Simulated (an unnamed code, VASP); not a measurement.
# Cross-check of Ba2H3NO6 between VASP and the unnamed code

Wanted: the spread between two codes on one cell, functional and k mesh. The structure shown is frame 350 of VASP's trajectory.

Method: plane waves, with VASP 6.6.1 beside it; single point at PBE with D3(BJ), in the unnamed code.

## Step 1: Set-up

The cell holds 24 atoms: 4 Ba, 12 O, 2 N and 6 H. Its edges and angles: a = 6.986 Å, b = 6.986 Å, c = 7.632 Å, α = 90.0°, β = 90.0°, γ = 120.0°. It derives from Ba2H3NO6.

## Step 2: VASP: dynamics, PBE with D3(BJ)

This run makes the geometry at which the two programs are then compared.

Lines of VASP's logs that name or quote its potential files are left out.

Contents of INCAR:

```
SYSTEM = Ba2H3NO6
PREC = Normal
ENCUT = 340
EDIFF = 1E-04
NELM = 120
ISMEAR = -1
SIGMA = 0.0259
LREAL = Auto
ALGO = VeryFast
GGA = PE
IVDW = 12
NBANDS = 88
LWAVE = .FALSE.
LCHARG = .FALSE.
NCORE = 4
LASPH = .TRUE.
IBRION = 0
NSW = 350
POTIM = 0.5
TEBEG = 300
TEEND = 300
ISYM = 0
ISIF = 2
NELMIN = 4
MAXMIX = 40
NBLOCK = 1
RANDOM_SEED = 940076 0 0
NWRITE = 1
MDALGO = 2
SMASS = 1
```

Contents of POSCAR:

```
Ba2H3NO6
1.0
    6.9861299790      0.0000000000      0.0000000000
   -3.4930649895      6.0501660359      0.0000000000
    0.0000000000      0.0000000000      7.6317529684
Ba O N H
4 12 2 6
Direct
    0.6666666667      0.3333333333      0.0000000000
    0.6666666667      0.3333333333      0.5000000000
    0.3333333333      0.6666666667      0.0000000000
    0.3333333333      0.6666666667      0.5000000000
    0.0000000000      0.4473519017      0.2500000000
    0.0000000000      0.4473519017      0.7500000000
    0.5526480983      0.5526480983      0.2500000000
    0.5526480983      0.5526480983      0.7500000000
    0.4473519017      0.0000000000      0.2500000000
    0.4473519017      0.0000000000      0.7500000000
    0.8184880612      0.0000000000      0.0000000000
    0.8184880612      0.0000000000      0.5000000000
    0.0000000000      0.8184880612      0.0000000000
    0.0000000000      0.8184880612      0.5000000000
    0.1815119388      0.1815119388      0.0000000000
    0.1815119388      0.1815119388      0.5000000000
    0.0000000000      0.0000000000      0.0000000000
    0.0000000000      0.0000000000      0.5000000000
    0.0000000000      0.3076924468      0.2500000000
    0.0000000000      0.3076924468      0.7500000000
    0.6923075532      0.6923075532      0.2500000000
    0.6923075532      0.6923075532      0.7500000000
    0.3076924468      0.0000000000      0.2500000000
    0.3076924468      0.0000000000      0.7500000000
```

Contents of KPOINTS:

```
Automatic mesh
0
Gamma
1 1 1
0 0 0
```

Potentials, in the order of the species: Ba_sv, O, N and H (PBE family, release 64).

Started as:

```sh
$ mpirun -np 4 vasp_gam
```

Numbers of over 12 decimals in the logs are rounded to 6 here.

Log:

```text
[banner, memory and clock lines left out]
running    4 mpi-ranks, on    1 nodes
 distrk:  each k-point on    4 cores,    1 groups
 distr:  one band on    4 cores,    1 groups

 POSCAR found type information on POSCAR BaO N H
 POSCAR found :  4 types and      24 ions
 LDA part: xc-table for (Slater+PW92), standard interpolation
 POSCAR, INCAR and KPOINTS ok, starting setup
 FFT: planning ... GRIDC
 FFT: planning ... GRID_SOFT
 FFT: planning ... GRID
 WAVECAR not read
 prediction of wavefunctions initialized - no I/O
 entering main loop
       N       E                     dE             d eps       ncg     rms          rms(c)
RMM:   1     0.201346935366E+04    0.20135E+04   -0.41905E+04    88   0.866E+02
RMM:   2     0.587158178779E+03   -0.14263E+04   -0.14859E+04    88   0.271E+02
RMM:   3     0.165984164240E+03   -0.42117E+03   -0.52753E+03    88   0.178E+02
RMM:   4    -0.428043199026E+02   -0.20879E+03   -0.18638E+03    88   0.116E+02
RMM:   5    -0.117451123393E+03   -0.74647E+02   -0.62356E+02    88   0.648E+01
RMM:   6    -0.143110517715E+03   -0.25659E+02   -0.21730E+02    88   0.378E+01
RMM:   7    -0.152526213537E+03   -0.94157E+01   -0.82026E+01    88   0.214E+01
RMM:   8    -0.156143554792E+03   -0.36173E+01   -0.33326E+01    88   0.132E+01
RMM:   9    -0.158686232951E+03   -0.25427E+01   -0.24816E+01   207   0.800E+00
RMM:  10    -0.159047169909E+03   -0.36094E+00   -0.35510E+00   256   0.305E+00
RMM:  11    -0.159077539271E+03   -0.30369E-01   -0.33448E-01   272   0.984E-01
RMM:  12    -0.159083083522E+03   -0.55443E-02   -0.56084E-02   272   0.392E-01    0.263E+01
RMM:  13    -0.142318180289E+03    0.16765E+02   -0.71098E+01   287   0.198E+01    0.124E+01
RMM:  14    -0.141478436729E+03    0.83974E+00   -0.15366E+00   193   0.362E+00    0.708E+00
RMM:  15    -0.141106373511E+03    0.37206E+00   -0.99119E-01   193   0.344E+00    0.850E-01
RMM:  16    -0.141104982987E+03    0.13905E-02   -0.17233E-01   182   0.993E-01    0.451E-01
RMM:  17    -0.141108237880E+03   -0.32549E-02   -0.49724E-02   194   0.522E-01    0.180E-01
RMM:  18    -0.141109332002E+03   -0.10941E-02   -0.18411E-02   191   0.277E-01    0.762E-02
RMM:  19    -0.141109849228E+03   -0.51723E-03   -0.47042E-03   187   0.119E-01    0.380E-02
RMM:  20    -0.141110035242E+03   -0.18601E-03   -0.17759E-03   139   0.571E-02    0.201E-02
RMM:  21    -0.141110091181E+03   -0.55939E-04   -0.61769E-04   121   0.308E-02
      1 T=   300. E= -.14289669E+03 F= -.14378745E+03 E0= -.14378745E+03  EK= 0.89076E+00 SP= 0.00E+00 SK= 0.00E+00
[... from here on, the cycles between the ionic steps are left out ...]
      2 T=   296. E= -.14289550E+03 F= -.14377611E+03 E0= -.14377611E+03  EK= 0.88061E+00 SP= -.20E-06 SK= 0.50E-09
      3 T=   289. E= -.14289523E+03 F= -.14375427E+03 E0= -.14375427E+03  EK= 0.85904E+00 SP= -.23E-05 SK= 0.48E-07
      4 T=   280. E= -.14289477E+03 F= -.14372857E+03 E0= -.14372857E+03  EK= 0.83380E+00 SP= -.10E-04 SK= 0.44E-06
    337 T=   365. E= -.14290451E+03 F= -.14183945E+03 E0= -.14183945E+03  EK= 0.10853E+01 SP= -.22E+01 SK= 0.45E-01
    338 T=   372. E= -.14290461E+03 F= -.14185424E+03 E0= -.14185424E+03  EK= 0.11046E+01 SP= -.22E+01 SK= 0.44E-01
    339 T=   372. E= -.14290417E+03 F= -.14184987E+03 E0= -.14184987E+03  EK= 0.11053E+01 SP= -.22E+01 SK= 0.43E-01
    340 T=   368. E= -.14290331E+03 F= -.14183465E+03 E0= -.14183465E+03  EK= 0.10955E+01 SP= -.22E+01 SK= 0.43E-01
    341 T=   367. E= -.14290233E+03 F= -.14182342E+03 E0= -.14182342E+03  EK= 0.10897E+01 SP= -.22E+01 SK= 0.42E-01
    342 T=   371. E= -.14290183E+03 F= -.14183199E+03 E0= -.14183199E+03  EK= 0.11032E+01 SP= -.22E+01 SK= 0.41E-01
    343 T=   385. E= -.14290233E+03 F= -.14186819E+03 E0= -.14186819E+03  EK= 0.11434E+01 SP= -.22E+01 SK= 0.40E-01
    344 T=   405. E= -.14290364E+03 F= -.14192487E+03 E0= -.14192487E+03  EK= 0.12034E+01 SP= -.22E+01 SK= 0.39E-01
    345 T=   425. E= -.14290498E+03 F= -.14198253E+03 E0= -.14198253E+03  EK= 0.12646E+01 SP= -.22E+01 SK= 0.38E-01
    346 T=   440. E= -.14290564E+03 F= -.14202104E+03 E0= -.14202104E+03  EK= 0.13074E+01 SP= -.22E+01 SK= 0.36E-01
    347 T=   445. E= -.14290546E+03 F= -.14203031E+03 E0= -.14203031E+03  EK= 0.13217E+01 SP= -.22E+01 SK= 0.34E-01
    348 T=   441. E= -.14290467E+03 F= -.14201347E+03 E0= -.14201347E+03  EK= 0.13105E+01 SP= -.22E+01 SK= 0.33E-01
    349 T=   433. E= -.14290364E+03 F= -.14198344E+03 E0= -.14198344E+03  EK= 0.12862E+01 SP= -.22E+01 SK= 0.31E-01
Information: wavefunction orthogonal band   77  0.8962
Information: wavefunction orthogonal band   79  0.8770
Information: wavefunction orthogonal band   85  0.8736
Information: wavefunction orthogonal band   86  0.8982
 bond charge predicted
 prediction of wavefunctions
       N       E                     dE             d eps       ncg     rms          rms(c)
RMM:   1    -0.139275505844E+03    0.27356E-01   -0.27668E-02   193   0.314E-01    0.295E-02
RMM:   2    -0.139275949650E+03   -0.44381E-03   -0.46428E-03   209   0.150E-01    0.131E-02
RMM:   3    -0.139276011714E+03   -0.62064E-04   -0.88231E-04   167   0.541E-02    0.104E-02
RMM:   4    -0.139276012045E+03   -0.33145E-06   -0.10034E-04   111   0.227E-02
    350 T=   425. E= -.14290281E+03 F= -.14195663E+03 E0= -.14195663E+03  EK= 0.12646E+01 SP= -.22E+01 SK= 0.30E-01
Information: wavefunction orthogonal band   79  0.8909
Information: wavefunction orthogonal band   80  0.8987
Information: wavefunction orthogonal band   81  0.8893
 bond charge predicted
 prediction of wavefunctions
 wavefunctions rotated
```

Hardware: 4 MPI ranks of Intel Xeon 6975P-C (Granite Rapids), shared host.

Parts of OUTCAR (step 2):

```text
ion  position               nearest neighbor table
   1  0.667  0.333  0.000-   5 2.80   6 2.80   9 2.80  10 2.80   7 2.80   8 2.80  11 3.00  13 3.00
                            15 3.00   2 3.82   2 3.82   3 4.03   3 4.03   3 4.03
   2  0.667  0.333  0.500-   5 2.80   6 2.80   9 2.80  10 2.80   7 2.80   8 2.80  12 3.00  14 3.00
                            16 3.00   1 3.82   1 3.82   4 4.03   4 4.03   4 4.03
   3  0.333  0.667  0.000-   9 2.80  10 2.80   5 2.80   6 2.80   7 2.80   8 2.80  13 3.00  11 3.00
                            15 3.00   4 3.82   4 3.82   1 4.03   1 4.03   1 4.03
   4  0.333  0.667  0.500-   9 2.80  10 2.80   5 2.80   6 2.80   7 2.80   8 2.80  14 3.00  12 3.00
                            16 3.00   3 3.82   3 3.82   2 4.03   2 4.03   2 4.03
   5  0.000  0.447  0.250-  19 0.98   2 2.80   1 2.80   4 2.80   3 2.80
   6  0.000  0.447  0.750-  20 0.98   2 2.80   1 2.80   4 2.80   3 2.80
   7  0.553  0.553  0.250-  21 0.98   2 2.80   1 2.80   4 2.80   3 2.80
   8  0.553  0.553  0.750-  22 0.98   2 2.80   1 2.80   4 2.80   3 2.80
   9  0.447  0.000  0.250-  23 0.98   4 2.80   3 2.80   2 2.80   1 2.80
  10  0.447  0.000  0.750-  24 0.98   4 2.80   3 2.80   2 2.80   1 2.80
  11  0.818  0.000  0.000-  17 1.27   1 3.00   3 3.00
  12  0.818  0.000  0.500-  18 1.27   2 3.00   4 3.00
  13  0.000  0.818  0.000-  17 1.27   3 3.00   1 3.00
  14  0.000  0.818  0.500-  18 1.27   4 3.00   2 3.00
  15  0.182  0.182  0.000-  17 1.27   3 3.00   1 3.00
  16  0.182  0.182  0.500-  18 1.27   4 3.00   2 3.00
  17  0.000  0.000  0.000-  13 1.27  15 1.27  11 1.27
  18  0.000  0.000  0.500-  14 1.27  16 1.27  12 1.27
  19  0.000  0.308  0.250-   5 0.98
  20  0.000  0.308  0.750-   6 0.98
  21  0.692  0.692  0.250-   7 0.98
  22  0.692  0.692  0.750-   8 0.98
  23  0.308  0.000  0.250-   9 0.98
  24  0.308  0.000  0.750-  10 0.98

 Found      1 irreducible k-points:

   k-points           NKPTS =      1   k-points in BZ     NKDIM =      1   number of bands    NBANDS=     88

   dimension x,y,z NGX =    32 NGY =   32 NGZ =   36
   dimension x,y,z NGXF=    64 NGYF=   64 NGZF=   72

   ENCUT  =  340.0 eV  24.99 Ry    5.00 a.u.  10.50 10.50 11.47*2*pi/ulx,y,z

   NELECT =     128.0000    total number of electrons

 k-points in reciprocal lattice and weights: Automatic mesh
   0.00000000  0.00000000  0.00000000       1.000

 Edisp (eV)   -2.68057

 average (electrostatic) potential at core
       1 -36.4515       2 -36.9564       3 -36.8803       4 -36.9051       5 -73.3477
       6 -73.5794       7 -73.0121       8 -73.0432       9 -72.4273      10 -72.6013
      11 -75.8037      12 -75.6466      13 -75.8751      14 -75.7958      15 -75.4735
      16 -76.0243      17 -74.1749      18 -74.3354      19 -38.3708      20 -38.1037
      21 -36.8434      22 -37.0414      23 -36.7351      24 -36.6061

 E-fermi :   1.0372

 k-point     1 :       0.0000    0.0000    0.0000
  band No.  band energies     occupation
    ...
     60      -0.1604      2.00000
     61      -0.0121      2.00000
     62       0.1651      2.00000
     63       0.3140      2.00000
     64       0.3691      2.00000
     65       2.7300      0.00000
     66       2.9079      0.00000
     67       4.5465      0.00000
     68       5.2127      0.00000
     69       6.1072      0.00000
    ...

 Edisp (eV)   -2.68061

  Total     -30.95581   -32.42504   -28.79016    -0.28389    -0.11765    -0.55853
  in kB    -153.75334  -161.05078  -142.99684    -1.41005    -0.58436    -2.77417
  external pressure =     -152.60 kB  Pullay stress =        0.00 kB

  energy-cutoff  :      340.00
  volume of cell :      322.57
      direct lattice vectors                 reciprocal lattice vectors
     6.986129979  0.000000000  0.000000000     0.143140766  0.082642360  0.000000000
    -3.493064990  6.050166036  0.000000000     0.000000000  0.165284720  0.000000000
     0.000000000  0.000000000  7.631752968     0.000000000  0.000000000  0.131031495

 POSITION                                       TOTAL-FORCE (eV/Angst)
 -----------------------------------------------------------------------------------
      3.34310      1.99390      7.57561        -0.211518     -0.466188      0.394385
      3.72943      2.06718      3.92417        -1.286771     -0.635978     -0.674116
     -0.14176      4.06173      7.55479         0.499308      0.825628      0.624899
      0.15931      3.83632      3.84668        -0.525126      1.485879      0.353370
      5.00432      2.93271      1.68321         0.091883      0.778080      0.188407
     -1.72867      3.03451      5.69574         0.607914     -0.668396      0.622894
      1.64004      3.30998      1.99499         2.210131      1.429138     -0.688269
      2.09469      3.42420      5.84799         0.006888      1.416262     -0.391201
     -0.47007      5.96876      1.78584         0.291965      0.131174      0.010827
      2.85213      0.09925      5.61334        -0.621332     -0.612175     -0.072952
      5.84736      0.17246      6.96068         0.962776      0.201032      0.596135
      2.30015      5.94742      3.68192         0.948545      0.038201      0.194156
      3.78772      5.17256      0.69543        -0.367070     -0.328160     -0.320840
     -2.68349      4.98602      4.03401        -1.021844      1.003996     -0.218837
      0.78589      1.16942      0.04531        -2.070577     -0.989518     -0.416026
      0.63154      1.14208      3.83560         0.106979     -0.015528      0.054649
     -0.03404      0.12743      0.01732         0.596579      1.499455      0.020635
     -3.39571      6.04951      3.86305        -0.751850     -1.016513     -0.443047
      5.58282      2.19872      1.84700         0.957784     -1.395741      0.048440
     -1.20800      2.25787      6.00052        -0.197669     -0.335018     -0.221375
      2.27565      4.12153      2.02412        -1.284975     -1.517914     -0.267622
      2.52561      4.32980      5.90044        -0.599626     -1.062650     -0.116829
      2.05737      0.03583      1.69361         0.123788     -0.174517      0.217578
     -1.56843      5.88778      5.31252         1.532923      0.415740      0.469311
 -----------------------------------------------------------------------------------
    total drift:                               -0.000897      0.006289     -0.035426

  FREE ENERGIE OF THE ION-ELECTRON SYSTEM (eV)
  ---------------------------------------------------
  free  energy   TOTEN  =      -141.9566256653 eV

  energy  without entropy=     -141.9566256653  energy(sigma->0) =     -141.95662567
```

CONTCAR:

```
Ba2H3NO6
   1.00000000000000
     6.9861299790000002    0.0000000000000000    0.0000000000000000
    -3.4930649895000001    6.0501660359000002    0.0000000000000000
     0.0000000000000000    0.0000000000000000    7.6317529683999998
  Ba              O               N               H
     4    12     2     6
Direct
     0.6433148401839381    0.3295609975518129   -0.0073565775814988
     0.7046711565716425    0.3416740861588998    0.5141900388666136
     0.3153792138325190    0.6713423867062175   -0.0100844661324228
     0.3398469169037062    0.6340852364182106    0.5040364003332287
    -0.0413123529246244    0.4847314226221776    0.2205541578324757
     0.0033360808419195    0.5015589081474662    0.7463217255454485
     0.5083016859291069    0.5470889067462327    0.2614065256853301
     0.5828192338356676    0.5659685683697165    0.7662710687333130
     0.4259870104363156   -0.0134549316407298    0.2340010279024961
     0.4164578296806089    0.0164047020516846    0.7355245382351989
     0.8512478394431531    0.0285045632750200   -0.0879313223123352
     0.8207533141380655   -0.0169831089978079    0.4824476950996398
    -0.0303502715838342    0.8549455802390554    0.0911234649900719
     0.0279392898048713    0.8241133072817511    0.5285822150258960
     0.2091356778506762    0.1932867296972262    0.0059365199375793
     0.1847825599344552    0.1887677928212209    0.5025847153411822
     0.0056586656196987    0.0210616153288562    0.0022694377375730
     0.0138815354487820   -0.0001089995925664    0.5061816319638046
    -0.0191644673225725    0.3634141132036799    0.2420147664167784
     0.0136811179996082    0.3731915034063769    0.7862576382866028
     0.6663522827819055    0.6812266301204606    0.2652237906984923
     0.7193431817841639    0.7156499325082617    0.7731434703214981
     0.2974542931651472    0.0059222382919394    0.2219160862210788
     0.2620730461827568   -0.0268405818119331    0.6961075030109278
```

[end of part 1 of 2]

[Lines on the potential files, build, host, timing and source positions are cut from VASP's logs without a mark.]

[Logs are printed without paths, hosts, clocks, repeated set-up lines and the standing remarks that a program may print on its own settings, such as how far it seeks lower states.]

[Hosts, paths, dates, database ids (printed as entryN), source tags and the programs' standing remarks are cut or masked in the printed files.]
